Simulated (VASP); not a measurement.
Here is a VASP 6.6.1 calculation.

INCAR

```
SYSTEM = Si
PREC = Accurate ; ENCUT = 520
EDIFF = 1E-6 ; ISMEAR = 0
SIGMA = 0.05 ; LREAL = .FALSE.
LASPH = .TRUE. ; NELM = 100
ALGO = Normal ; ISIF = 2
LWAVE = .FALSE. ; LCHARG = .FALSE.
LDIPOL = .TRUE. ; IDIPOL = 3
DIPOL = 0.5 0.5 0.500 ; GGA = PE
IVDW = 12 ; IBRION = 2
NSW = 70 ; EDIFFG = -0.03
```

The input KPOINTS:

```
regular mesh
0
G
  9 9 1
  0 0 0
```

File POSCAR:

```
Si
1.0
    3.8155170162      0.0000000000      0.0000000000
   -1.9077585081      3.3043346646      0.0000000000
    0.0000000000      0.0000000000     21.1096012416
Si
6
Selective dynamics
Direct
    0.6666666667      0.3333333333      0.3316026636  F F F
    0.3333333333      0.6666666667      0.3693421489  F F F
    0.3333333333      0.6666666667      0.4811302574  F F F
    0.6666666667      0.3333333333      0.5188697426  T T T
    0.6666666667      0.3333333333      0.6306578511  T T T
    0.3333333333      0.6666666667      0.6683973364  T T T
```

Potentials or basis: VASP PAW PBE potentials, release 64 (Si).

Launch:

```sh
$ cat potpaw_PBE.64/Si/POTCAR > POTCAR
$ mpirun -np 1 vasp_std > vasp.out
```

Task: Estimate the dispersion energy per atom.

Result: -0.276 eV.

Task: Predict the energy gained by relaxing.

Result: 5.7 meV/atom.

Task: Estimate the band gap on the k mesh.

Result: Zero (bands 12 and 13 overlap by 0.08 eV).

Step by step:
```csv
step,energy change (eV),largest force on free atoms (eV/Å),pressure (GPa)
1,0.0000,0.5625,-0.20
2,-0.0211,0.3055,-0.12
3,-0.0248,0.1566,-0.04
4,-0.0249,0.1713,-0.05
5,-0.0274,0.1245,-0.02
6,-0.0296,0.1098,0.06
7,-0.0310,0.0999,0.10
8,-0.0336,0.0745,0.20
9,-0.0313,0.1481,0.42
10,-0.0340,0.0617,0.26
11,-0.0339,0.0621,0.27
12,-0.0341,0.0058,0.26
```

The PBE+D3(BJ) relaxation behind this (6 atoms in its input) took 9.1 min of wall time on one MPI rank of AMD EPYC 7R13 (Zen 3). The host was shared with other jobs.
